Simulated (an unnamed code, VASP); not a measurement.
# NiO: VASP beside the unnamed code

One calculation is typed for both programs; each brings its own data sets. How far apart do they land? The cell is taken from a series of runs on this material, whose earlier steps may have relaxed, scaled, displaced or heated it; both programs get it as it stands.

Calculated with the unnamed code; plane waves, with VASP 6.6.1 beside it; PBE and PBEsol.

In doubt: warnings of the run leave room for a lower electronic state (step 2), so energies may not be the lowest and differences between runs may mislead.

### Step 1. The structure

The structure is cubic, space group Fm-3m (No. 225). The conventional cell has a = 4.172 Å, b = 4.172 Å, c = 4.172 Å, α = 90.00°, β = 90.00°, γ = 90.00°. Nearest to Ni lie 6 O at 2.09 Å. O has 6 Ni at 2.09 Å nearest. Farther neighbours and most contacts between anions are not listed.

As a file:

```cif
data_structure
_symmetry_space_group_name_H-M 'P 1'
_symmetry_Int_Tables_number 1
_cell_length_a 2.9499
_cell_length_b 2.9499
_cell_length_c 6.5962
_cell_angle_alpha 102.921
_cell_angle_beta 102.921
_cell_angle_gamma 90.000
_cell_volume 54.45
loop_
_atom_site_label
_atom_site_type_symbol
_atom_site_fract_x
_atom_site_fract_y
_atom_site_fract_z
_atom_site_occupancy
Ni1 Ni 0.00000 0.00000 0.00000 1
Ni2 Ni 0.33333 0.33333 0.66667 1
Ni3 Ni 0.66667 0.66667 0.33333 1
O4 O 0.83333 0.83333 0.66667 1
O5 O 0.16667 0.16667 0.33333 1
O6 O 0.50000 0.50000 0.00000 1
```

### Step 2. The unnamed code: single point, PBE, pair 1

The unnamed code runs on its default PAW (the set named soft_2) files.

A single point takes one fixed geometry, so differences don't come from the geometry; what else differs is listed under the comparison.

Input file input.yaml:

```yaml
crystal:
  lattice:
    - [0.0, 2.085901641, 2.085901641]
    - [0.0, 2.085901641, -2.085901641]
    - [-6.257704923, -2.085901641, 0.0]
  atoms:
    - { symbol: Ni, position: [0.0, 0.0, 0.0], spin: 2.0 }
    - { symbol: Ni, position: [0.333333333, 0.333333333, 0.666666667], spin: 2.0 }
    - { symbol: Ni, position: [0.666666667, 0.666666667, 0.333333333], spin: 2.0 }
    - { symbol: O, position: [0.833333333, 0.833333333, 0.666666667] }
    - { symbol: O, position: [0.166666667, 0.166666667, 0.333333333] }
    - { symbol: O, position: [0.5, 0.5, 0.0] }
magnetization:
  spin_polarized: true
kpoints:
  mp_grid: { grid: [9, 9, 9] }
hamiltonian:
  xc: pbe
scf:
  occupations: { method: fermi_dirac, width: 0.05 }
output:
  eigenvalues: true
```

Started as:

```console
> dft run input.yaml --threads 4 --pin off --max-ram 8192MiB --backend cpu --events-out ev --progress --plain --runs-dir out
```

Numbers of over 12 decimals in the logs are rounded to 6 here.

Output:

```text
Engine: dft, aarch64-unknown-linux-gnu
Pseudopotentials: kind: paw
Pseudopotential: Ni, paw, valence charge 18, recommended cutoff 420 eV (normal), Ni.paw
Pseudopotential: O, paw, valence charge 6, recommended cutoff 420 eV (normal), O.paw
Functional definition: PBE
  parameter kappa = 0.804
  parameter beta = 0.066725
  exchange = pbe_x(kappa = kappa, mu = beta*pi^2/3)
  correlation = pbe_c(beta = beta)
Crystal: 6 atoms, lattice volume = 54.454 Å³
Basis set: ecut = 420 eV, 1049 PW (Γ)
Bands: 47, of which v1, the nominal top of the filled ones, is band 36 counted from 1 (35 counted from 0)
Symmetry: 48 space group operations
Space group: Fm-3m (ITA 225), of the structure as read, at distance tolerance 3.8e-5 Å
Magnetic group: BNS 225.116 (UNI 1618), of the structure as read, at distance tolerance 3.8e-5 Å
k-points: 75 of 729
Non-local potential: Ni, projectors of the file, l = 0: 3, l = 1: 2, l = 2: 3, l = 3: 1
Non-local potential: O, projectors of the file, l = 0: 2, l = 1: 2, l = 2: 1
PAW form: soft (Blöchl's): semilocal exchange-correlation on the pseudo side does not see the compensation charge
PAW one-centre angular grid: Ni, 590 points (default); XC on 64 Gauss nodes
PAW one-centre angular grid: O, 110 points (default); XC on 64 Gauss nodes
Initial density: superposition of atomic densities (chi_scale 0.1, normalization cell, long waves kept (reshape's long-wave potential 0.00 eV rms))
Starting moments: Σ|m| = 6 μB on 3 of 6 sites
Initial wavefunctions: pseudopotential atomic-orbital guess
Functional: x = pbe(κ = 0.804, μ = 0.219515), c = pbe(β = 0.066725)
SCF iter   1: F=—  HF=-19214.557716 eV  |F-HF|=—  |Δ(HF+E_count)|=         —  Δρ=2.84e-1 (↑7.74e-2 ↓2.84e-1)  dr2=2.60e1  dr2_m=1.31e1  M=1.548 μB ∫|m|=1.549 μB  β_m=0.30  ethr=3.10e-3  ⟨swp⟩=5.2  Hψ=22881  notcnv=0  defer=16
Mixer restart at iter 1: flushing history
preconditioner: auto → Kerker (q_TF=auto, 2.858 Å⁻¹)  [metal: Δε(μ)=0.011 eV  Ē_g=11.984 eV  σ=0.050 eV  W_gap=0.06  n_scr=20 (ndim 8)  ℏωp=34.9 eV  f_vac=0.000  D(μ)=5.39/eV (n_scr^D=60)]
spin=Collinear: Kerker preconditioning applied to the charge; magnetization (m = ρ↑ − ρ↓) channel mixes plain (no charge-response kernel on spin).
SCF iter   2: F=—  HF=-19215.518689 eV  |F-HF|=—  |Δ(HF+E_count)|=   9.61e-1  Δρ=1.05e-1 (↑4.30e-2 ↓1.05e-1)  dr2=2.46e0  dr2_m=2.28e0  M=2.976 μB ∫|m|=2.977 μB  β_m=0.37  ethr=3.10e-3  ⟨swp⟩=3.0  Hψ=16182  notcnv=0  defer=347
SCF iter   3: F=—  HF=-19216.542874 eV  |F-HF|=—  |Δ(HF+E_count)|=    1.02e0  Δρ=5.59e-2 (↑1.80e-2 ↓5.59e-2)  dr2=1.10e0  dr2_m=4.97e-1  M=3.224 μB ∫|m|=3.226 μB  β_m=0.51  ethr=3.10e-3  ⟨swp⟩=2.0  Hψ=9201  notcnv=0  defer=340
SCF iter   4: F=—  HF=-19216.939823 eV  |F-HF|=—  |Δ(HF+E_count)|=   3.97e-1  Δρ=3.27e-2 (↑2.36e-2 ↓3.27e-2)  dr2=9.30e-2  dr2_m=3.53e-1  M=4.131 μB ∫|m|=4.136 μB  β_m=0.59  ethr=1.53e-3  ⟨swp⟩=2.1  Hψ=10227  notcnv=0  defer=341
SCF iter   5: F=—  HF=-19216.996279 eV  |F-HF|=—  |Δ(HF+E_count)|=         —  Δρ=1.11e-2 (↑1.11e-2 ↓1.10e-2)  dr2=1.78e-2  dr2_m=5.21e-2  M=4.881 μB ∫|m|=4.895 μB  β_m=0.76  ethr=1.29e-4  ⟨swp⟩=2.1  Hψ=12736  notcnv=0  defer=400
Mixer restart at iter 5: flushing history
SCF iter   6: F=—  HF=-19217.008760 eV  |F-HF|=—  |Δ(HF+E_count)|=   1.25e-2  Δρ=8.51e-3 (↑8.51e-3 ↓6.78e-3)  dr2=6.20e-3  dr2_m=2.75e-2  M=5.013 μB ∫|m|=5.029 μB  β_m=0.88  ethr=2.47e-5  ⟨swp⟩=2.0  Hψ=12571  notcnv=0  defer=400
SCF iter   7: F=—  HF=-19217.040902 eV  |F-HF|=—  |Δ(HF+E_count)|=   3.21e-2  Δρ=1.13e-2 (↑4.06e-3 ↓1.13e-2)  dr2=6.59e-2  dr2_m=8.51e-3  M=5.188 μB ∫|m|=5.210 μB  β_m=0.75  ethr=8.61e-6  ⟨swp⟩=2.4  Hψ=13930  notcnv=0  defer=400
SCF iter   8: F=—  HF=-19217.014554 eV  |F-HF|=—  |Δ(HF+E_count)|=   2.63e-2  Δρ=1.17e-3 (↑1.17e-3 ↓9.75e-4)  dr2=1.24e-3  dr2_m=1.04e-4  M=5.237 μB ∫|m|=5.262 μB  β_m=0.80  ethr=8.61e-6  ⟨swp⟩=2.5  Hψ=14487  notcnv=0  defer=465
SCF iter   9: F=—  HF=-19217.014797 eV  |F-HF|=—  |Δ(HF+E_count)|=   2.43e-4  Δρ=8.29e-4 (↑3.90e-4 ↓8.29e-4)  dr2=1.89e-4  dr2_m=7.95e-5  M=5.204 μB ∫|m|=5.228 μB  β_m=0.90  ethr=1.72e-6  ⟨swp⟩=2.0  Hψ=11205  notcnv=0  defer=464
SCF iter  10: F=—  HF=-19217.015069 eV  |F-HF|=—  |Δ(HF+E_count)|=   2.72e-4  Δρ=4.00e-4 (↑1.08e-4 ↓4.00e-4)  dr2=3.54e-5  dr2_m=2.70e-5  M=5.191 μB ∫|m|=5.214 μB  β_m=0.90  ethr=2.62e-7  ⟨swp⟩=2.0  Hψ=10688  notcnv=0  defer=464
SCF iter  11: F=—  HF=-19217.015070 eV  |F-HF|=—  |Δ(HF+E_count)|=   9.10e-7  Δρ=3.95e-5 (↑2.77e-5 ↓3.95e-5)  dr2=3.76e-7  dr2_m=4.19e-7  M=5.187 μB ∫|m|=5.210 μB  β_m=0.95  ethr=4.91e-8  ⟨swp⟩=2.2  Hψ=10663  notcnv=0  defer=464
SCF iter  12: F=—  HF=-19217.015070 eV  |F-HF|=—  |Δ(HF+E_count)|=   4.80e-7  Δρ=1.42e-5 (↑1.42e-5 ↓1.13e-5)  dr2=6.38e-8  dr2_m=6.51e-8  M=5.187 μB ∫|m|=5.210 μB  β_m=0.92  ethr=5.23e-10  ⟨swp⟩=2.0  Hψ=11812  notcnv=0  defer=464
SCF iter  13: F=-19217.015070 eV  HF=-19217.015070 eV  |F-HF|=5.57e-10  |Δ(HF+E_count)|=   2.42e-8  Δρ=2.59e-6 (↑1.39e-6 ↓2.59e-6)  dr2=6.47e-9  dr2_m=3.71e-10  M=5.187 μB ∫|m|=5.210 μB  ethr=8.86e-11  ⟨swp⟩=7.4  Hψ=25687  notcnv=0
SCF 1 converged in 13 iterations: F = -19217.015070 eV  dr2 = 6.47e-9
  greatest PAW one-centre occupation: 1.002 electrons in one spin orbital (limit 2), on the Ni atom at site 2 (counted from 0), in its partial waves of l = 1
WARN: an SCF from ferrimagnetic starting moments (-2.00, 2.00, 2.00, 0.00, 0.00, 0.00 Bohr magnetons, atom by atom) was not made, by what the run has read of turns of its moments that order reads lower: the deck asks for what bars it, or types moments that do (magnetization.spin_polarized, in the input reference, names some of the keys), or the run goes by scf.lower_state_search: light, the default, which as a rule tries one only behind a close that has lost an order of both signs, or on which an open d or half-filled 4f shell of a PAW file has lost a moment that was set nearer to Hund's than to what is left; [rest of the remark cut]
SCF converged after 13 iterations
Magnetization: 5.1869 μB (38.5934 up, 33.4066 down)
Absolute magnetization: 5.2083 μB (∫|ρ↑−ρ↓|, with the PAW one-centre terms)
Spin contamination: 0.0201 ħ² per cell (⟨S²⟩ above its minimum at these occupations)
Per-site moments (μB) at R_I (Å): [(1.398894, 0.860434), (1.398894, 0.860434), (1.398894, 0.860434), (0.274747, 0.860434), (0.274747, 0.860434), (0.274747, 0.860434)]
Free energy (F): -19217.015070 eV
Harris-Foulkes:  -19217.015070 eV  (|F-HF|=5.57e-10)
Internal energy: -19216.987915 eV  (E = F + TS)
E sigma→0 (E₀):  -19217.001493 eV
Entropy (-TS):   -0.027155 eV (-4.526 meV/atom)
Fermi energy:    14.540560 eV
--- Per-component energies (eV) ---
  E_band       = -975.733692
  E_kinetic    = 1356.581928
  E_local      = -11978.812524  (includes V_loc(G=0)·N_el)
  E_nonlocal   = 2078.483075
  E_hartree    = 4935.916318
  E_xc         = -468.215424
  E_vxc        = -600.653133  (∫ρ·V_xc dr)
  E_paw        = -5376.553944  (= ΣΔE_a)
  E_vpaw       = -1703.166417  (= ΣTr[D̂ρ^β])
  E_aug_tail   = 0.009388  (compensation charges beyond the density's cutoff)
  E_ewald      = -9764.396731
  E_smearing   = -0.027155  (= −TS)
  E_closure    = 0.000000  (closes the sum)
  Σ components = -19217.015070   (vs F -19217.015070, Δ=0.00e0)
--- Band table (eV; the first three rows and the last of 150) ---
  k-point 0 ↑: bands = [... 32 lower, 11.8681, 12.8150, 12.8150, 13.0134, 13.0134, 13.0134, 13.0134, 15.9995, ... 7 higher]
  k-point 1 ↑: bands = [... 32 lower, 11.9940, 12.6884, 12.8968, 12.9856, 12.9856, 13.0174, 13.0174, 16.1440, ... 7 higher]
  k-point 2 ↑: bands = [... 32 lower, 12.2919, 12.5377, 12.9270, 12.9474, 12.9474, 12.9864, 12.9864, 16.5516, ... 7 higher]
  k-point 74 ↓: bands = [... 32 lower, 13.8216, 14.3485, 14.8802, 14.8802, 14.9645, 15.4206, 15.4206, 21.1415, ... 7 higher]
```

Elapsed: 9.7 s, on 4 threads of Arm Neoverse V1, shared host; peak memory 0.59 GiB.

### Step 3. VASP: single point, PBE, pair 1

The same cell, functional, mesh and smearing now go to VASP, with its own data sets.

Lines of VASP's logs that name or quote its potential files are left out.

Input file INCAR:

```
SYSTEM = NiO
PREC = Accurate
ENCUT = 520
EDIFF = 1E-06
NELM = 200
ISMEAR = -1
SIGMA = 0.05
LREAL = .FALSE.
ALGO = Normal
GGA = PE
NBANDS = 36
ISPIN = 2
MAGMOM = 1.4 1.4 1.4 0.27 0.27 0.27
LASPH = .TRUE.
LMAXMIX = 4
LORBIT = 11
LWAVE = .FALSE.
LCHARG = .FALSE.
ISIF = 2
GGA_COMPAT = .FALSE.
KPAR = 2
```

Input file POSCAR:

```
NiO
1.0
    0.0000000000      2.0859016410      2.0859016410
    0.0000000000      2.0859016410     -2.0859016410
   -6.2577049230     -2.0859016410      0.0000000000
Ni O
3 3
Direct
    0.0000000000      0.0000000000      0.0000000000
    0.3333333330      0.3333333330      0.6666666670
    0.6666666670      0.6666666670      0.3333333330
    0.8333333330      0.8333333330      0.6666666670
    0.1666666670      0.1666666670      0.3333333330
    0.5000000000      0.5000000000      0.0000000000
```

Input file KPOINTS:

```
Automatic mesh
0
Gamma
9 9 9
0 0 0
```

The projector-augmented-wave data sets are Ni and O (PBE family, release 64).

Started as:

```console
> mpirun -np 2 vasp_std
```

Output:

```text
[banner, memory and clock lines left out]
running    2 mpi-ranks, on    1 nodes
 distrk:  each k-point on    1 cores,    2 groups
 distr:  one band on    1 cores,    1 groups

 POSCAR found type information on POSCAR NiO
 POSCAR found :  2 types and       6 ions
 LDA part: xc-table for (Slater+PW92), standard interpolation
 POSCAR, INCAR and KPOINTS ok, starting setup
 FFT: planning ... GRIDC
 FFT: planning ... GRID_SOFT
 FFT: planning ... GRID
 WAVECAR not read
 entering main loop
       N       E                     dE             d eps       ncg     rms          rms(c)
DAV:   1     0.452403357244E+03    0.45240E+03   -0.21828E+04 11024   0.175E+03
DAV:   2     0.169669736979E+02   -0.43544E+03   -0.39638E+03 10916   0.406E+02
DAV:   3    -0.392253156530E+02   -0.56192E+02   -0.52650E+02 11892   0.156E+02
DAV:   4    -0.410788297624E+02   -0.18535E+01   -0.18329E+01 12480   0.297E+01
DAV:   5    -0.411145096264E+02   -0.35680E-01   -0.35667E-01 13636   0.378E+00    0.261E+01
DAV:   6    -0.375989747783E+02    0.35155E+01   -0.43982E+01 14592   0.944E+01    0.313E+01
DAV:   7    -0.342908240916E+02    0.33082E+01   -0.10909E+01 13800   0.712E+01    0.109E+01
DAV:   8    -0.344248339293E+02   -0.13401E+00   -0.18173E+00 12900   0.106E+01    0.713E+00
DAV:   9    -0.343976981225E+02    0.27136E-01   -0.14888E-01 14720   0.463E+00    0.177E+00
DAV:  10    -0.344186772453E+02   -0.20979E-01   -0.51204E-02 11956   0.155E+00    0.597E-01
DAV:  11    -0.344226852388E+02   -0.40080E-02   -0.66368E-03 14152   0.102E+00    0.238E-01
DAV:  12    -0.344229455867E+02   -0.26035E-03   -0.15671E-03 14348   0.324E-01    0.101E-01
DAV:  13    -0.344229503764E+02   -0.47897E-05   -0.13054E-04 11792   0.120E-01    0.460E-02
DAV:  14    -0.344229559110E+02   -0.55346E-05   -0.33479E-05 13556   0.589E-02    0.124E-02
DAV:  15    -0.344229561215E+02   -0.21048E-06   -0.18078E-06  8888   0.144E-02
   1 F= -.34422956E+02 E0= -.34408740E+02  d E =-.284331E-01  mag=     5.0859
```

OUTCAR, selected parts (step 3):

```text
ion  position               nearest neighbor table
   1  0.000  0.000  0.000-   4 2.09   5 2.09   6 2.09   6 2.09   6 2.09   6 2.09   2 2.95   3 2.95
                             3 2.95   2 2.95   3 2.95   2 2.95   2 2.95   3 2.95
   2  0.333  0.333  0.667-   6 2.09   4 2.09   4 2.09   4 2.09   4 2.09   5 2.09   1 2.95   1 2.95
                             1 2.95   3 2.95   1 2.95   3 2.95   3 2.95   3 2.95
   3  0.667  0.667  0.333-   6 2.09   5 2.09   5 2.09   5 2.09   5 2.09   4 2.09   1 2.95   1 2.95
                             1 2.95   1 2.95   2 2.95   2 2.95   2 2.95   2 2.95
   4  0.833  0.833  0.667-   1 2.09   2 2.09   2 2.09   2 2.09   2 2.09   3 2.09
   5  0.167  0.167  0.333-   1 2.09   3 2.09   3 2.09   3 2.09   3 2.09   2 2.09
   6  0.500  0.500  0.000-   2 2.09   3 2.09   1 2.09   1 2.09   1 2.09   1 2.09

  LATTYP: Found a body centered tetragonal cell.
 ALAT       =     2.9499103905
 C/A-ratio  =     4.2426406871

 Subroutine GETGRP returns: Found 16 space group operations
 (whereof 16 operations were pure point group operations)

The static configuration has the point symmetry D_4h.

 Found     75 irreducible k-points:

   k-points           NKPTS =     75   k-points in BZ     NKDIM =     75   number of bands    NBANDS=     36

   dimension x,y,z NGX =    24 NGY =   24 NGZ =   50
   dimension x,y,z NGXF=    48 NGYF=   48 NGZF=  100

   ENCUT  =  520.0 eV  38.22 Ry    6.18 a.u.   5.48  5.48 12.26*2*pi/ulx,y,z

   NELECT =      48.0000    total number of electrons

 k-points in reciprocal lattice and weights: Automatic mesh
   0.00000000  0.00000000  0.00000000       0.001
   0.11111111  0.00000000  0.00000000       0.011
   0.22222222  0.00000000 -0.00000000       0.011
   0.33333333  0.00000000  0.00000000       0.011
   0.44444444  0.00000000 -0.00000000       0.011
   0.11111111  0.11111111  0.00000000       0.011
   0.22222222  0.11111111  0.00000000       0.022
   0.33333333  0.11111111 -0.00000000       0.022
   0.44444444  0.11111111  0.00000000       0.022
[...]
0.00000000  0.00000000  0.44444444       0.003
   0.11111111  0.00000000  0.44444444       0.005

 average (electrostatic) potential at core
       1 -83.8109       2 -83.8109       3 -83.8109       4 -68.1092       5 -68.1092
       6 -68.1092

 E-fermi :   7.9610

 spin component 1
 k-point     1 :       0.0000    0.0000    0.0000
  band No.  band energies     occupation
    ...
     23       6.2737      1.00000
     24       6.4520      1.00000
     25       6.4520      1.00000
     26       6.4521      1.00000
     27       6.4521      1.00000
     28       9.5015      0.00000
     29      14.2693      0.00000
     30      14.2693      0.00000
     31      19.1104      0.00000
     32      19.1104      0.00000
    ...

 k-point     2 :       0.1111    0.0000    0.0000
  band No.  band energies     occupation
    ...
     23       6.3990      1.00000
     24       6.4970      1.00000
     25       6.5030      1.00000
     26       6.5432      1.00000
     27       6.6775      1.00000
     28      10.1153      0.00000
     29      14.3401      0.00000
     30      14.5862      0.00000
     31      18.7285      0.00000
     32      19.2008      0.00000
    ...

 k-point     3 :       0.2222    0.0000   -0.0000
  band No.  band energies     occupation
    ...
     23       6.7923      1.00000
     24       6.8412      1.00000
     25       6.9222      1.00000
     26       7.0061      1.00000
     27       7.3048      1.00000
     28      11.4235      0.00000
     29      14.4359      0.00000
     30      15.2577      0.00000
     31      17.9460      0.00000
     32      18.5378      0.00000
    ...

 k-point     4 :       0.3333    0.0000    0.0000
  band No.  band energies     occupation
    ...
     23       6.9890      1.00000
     24       7.5403      0.99978
     25       7.7170      0.99246
     26       7.7195      0.99207
     27       7.8725      0.85436
     28      12.8293      0.00000
     29      14.1130      0.00000
     30      15.7320      0.00000
     31      17.2798      0.00000
     32      18.0277      0.00000
    ...

 k-point     5 :       0.4444    0.0000   -0.0000
  band No.  band energies     occupation
    ...
     19       6.3870      1.00000
     20       6.4356      1.00000
     21       6.5313      1.00000
     22       6.9226      1.00000
     23       7.0332      1.00000
     24       8.0594      0.12263
     25       8.1355      0.02958
     26       8.2003      0.00828
     27       8.2208      0.00551
     28      13.6311      0.00000
    ...

 k-point     6 :       0.1111    0.1111    0.0000
  band No.  band energies     occupation
    ...
     23       6.4272      1.00000
     24       6.4287      1.00000
     25       6.4668      1.00000
     26       6.7130      1.00000
     27       7.1474      1.00000
     28      10.7308      0.00000
     29      14.3367      0.00000
     30      14.9295      0.00000
     31      18.5257      0.00000
     32      19.4834      0.00000
    ...

  Total        1.6820571      1.8285817      1.8285817     -0.0000000      0.0000000     -0.0000000
  in kB       49.4901289     53.8012330     53.8012330     -0.0000000      0.0000000     -0.0000000
  external PRESSURE =      52.3641983 kB  Pullay stress =       0.0000000 kB

  energy-cutoff  :      520.00
  volume of cell :       54.45
      direct lattice vectors                 reciprocal lattice vectors
     0.000000000  2.085901641  2.085901641    -0.079901498  0.239704495  0.239704495
     0.000000000  2.085901641 -2.085901641    -0.079901498  0.239704495 -0.239704495
    -6.257704923 -2.085901641  0.000000000    -0.159802997  0.000000000  0.000000000

 POSITION                                       TOTAL-FORCE (eV/Angst)
 -----------------------------------------------------------------------------------
      0.00000      0.00000      0.00000        -0.000000      0.000000      0.000000
     -4.17180     -0.00000      0.00000        -0.000000     -0.000000     -0.000000
     -2.08590      2.08590      0.00000        -0.000000      0.000000      0.000000
     -4.17180      2.08590      0.00000        -0.000000     -0.000000      0.000000
     -2.08590      0.00000      0.00000         0.000000      0.000000     -0.000000
      0.00000      2.08590      0.00000        -0.000000     -0.000000     -0.000000
 -----------------------------------------------------------------------------------
    total drift:                                0.000000      0.000000      0.000000

  FREE ENERGIE OF THE ION-ELECTRON SYSTEM (eV)
  ---------------------------------------------------
  free  energy   TOTEN  =       -34.4229561215 eV

  energy  without entropy=      -34.3945230038  energy(sigma->0) =      -34.40873956

 total charge
# of ion       s       p       d       tot
------------------------------------------
    1        0.333   0.407   8.254   8.994
    2        0.333   0.407   8.254   8.994
    3        0.333   0.407   8.254   8.994
    4        1.557   3.423   0.000   4.980
    5        1.557   3.423   0.000   4.980
    6        1.557   3.423   0.000   4.980
--------------------------------------------------
tot          5.670  11.489  24.763  41.922

 magnetization (x)
# of ion       s       p       d       tot
------------------------------------------
    1        0.011   0.015   1.373   1.399
    2        0.011   0.015   1.373   1.399
    3        0.011   0.015   1.373   1.399
    4        0.028   0.226   0.000   0.254
    5        0.028   0.226   0.000   0.254
    6        0.028   0.226   0.000   0.254
--------------------------------------------------
tot          0.118   0.724   4.118   4.960

[... 6 further parts left out ...]
```

Oxides and halides of Ni are often magnetic insulators, and a metal at this level, without U or exact exchange, may be an artefact.

### Step 4. Side by side

Known differences besides the potentials themselves: VASP starts from the moments at which the unnamed code ended; the data sets hold 72 valence electrons in the unnamed code (on its default PAW (the set named soft_2) files) and 48 in VASP; the cutoff is 420 eV in the unnamed code and 520 eV in VASP; site moments are counted in spheres of each program's own size. Total energies have different zeros and are not compared.

Compared:

| quantity | unnamed code | VASP | difference |
| --- | --- | --- | --- |
| total moment (μB) | 5.19 | 5.09 | +0.10 |
| moment on Ni1 (μB) | 1.40 | 1.40 | 0.00 |
| moment on Ni2 (μB) | 1.40 | 1.40 | 0.00 |
| moment on Ni3 (μB) | 1.40 | 1.40 | 0.00 |
| moment on O4 (μB) | 0.28 | 0.25 | +0.02 |
| moment on O5 (μB) | 0.28 | 0.25 | +0.02 |
| moment on O6 (μB) | 0.28 | 0.25 | +0.02 |

(Part 1 of 2 ends here.)

[Lines on the potential files, build, host, timing and source positions are cut from VASP's logs without a mark.]

[Logs are printed without paths, hosts, clocks, repeated set-up lines and the standing remarks that a program may print on its own settings, such as how far it seeks lower states.]

[Hosts, paths, dates, database ids (printed as entryN), source tags and the programs' standing remarks are cut or masked in the printed files.]

[VASP runs that did not converge can be left out without a line of their own.]
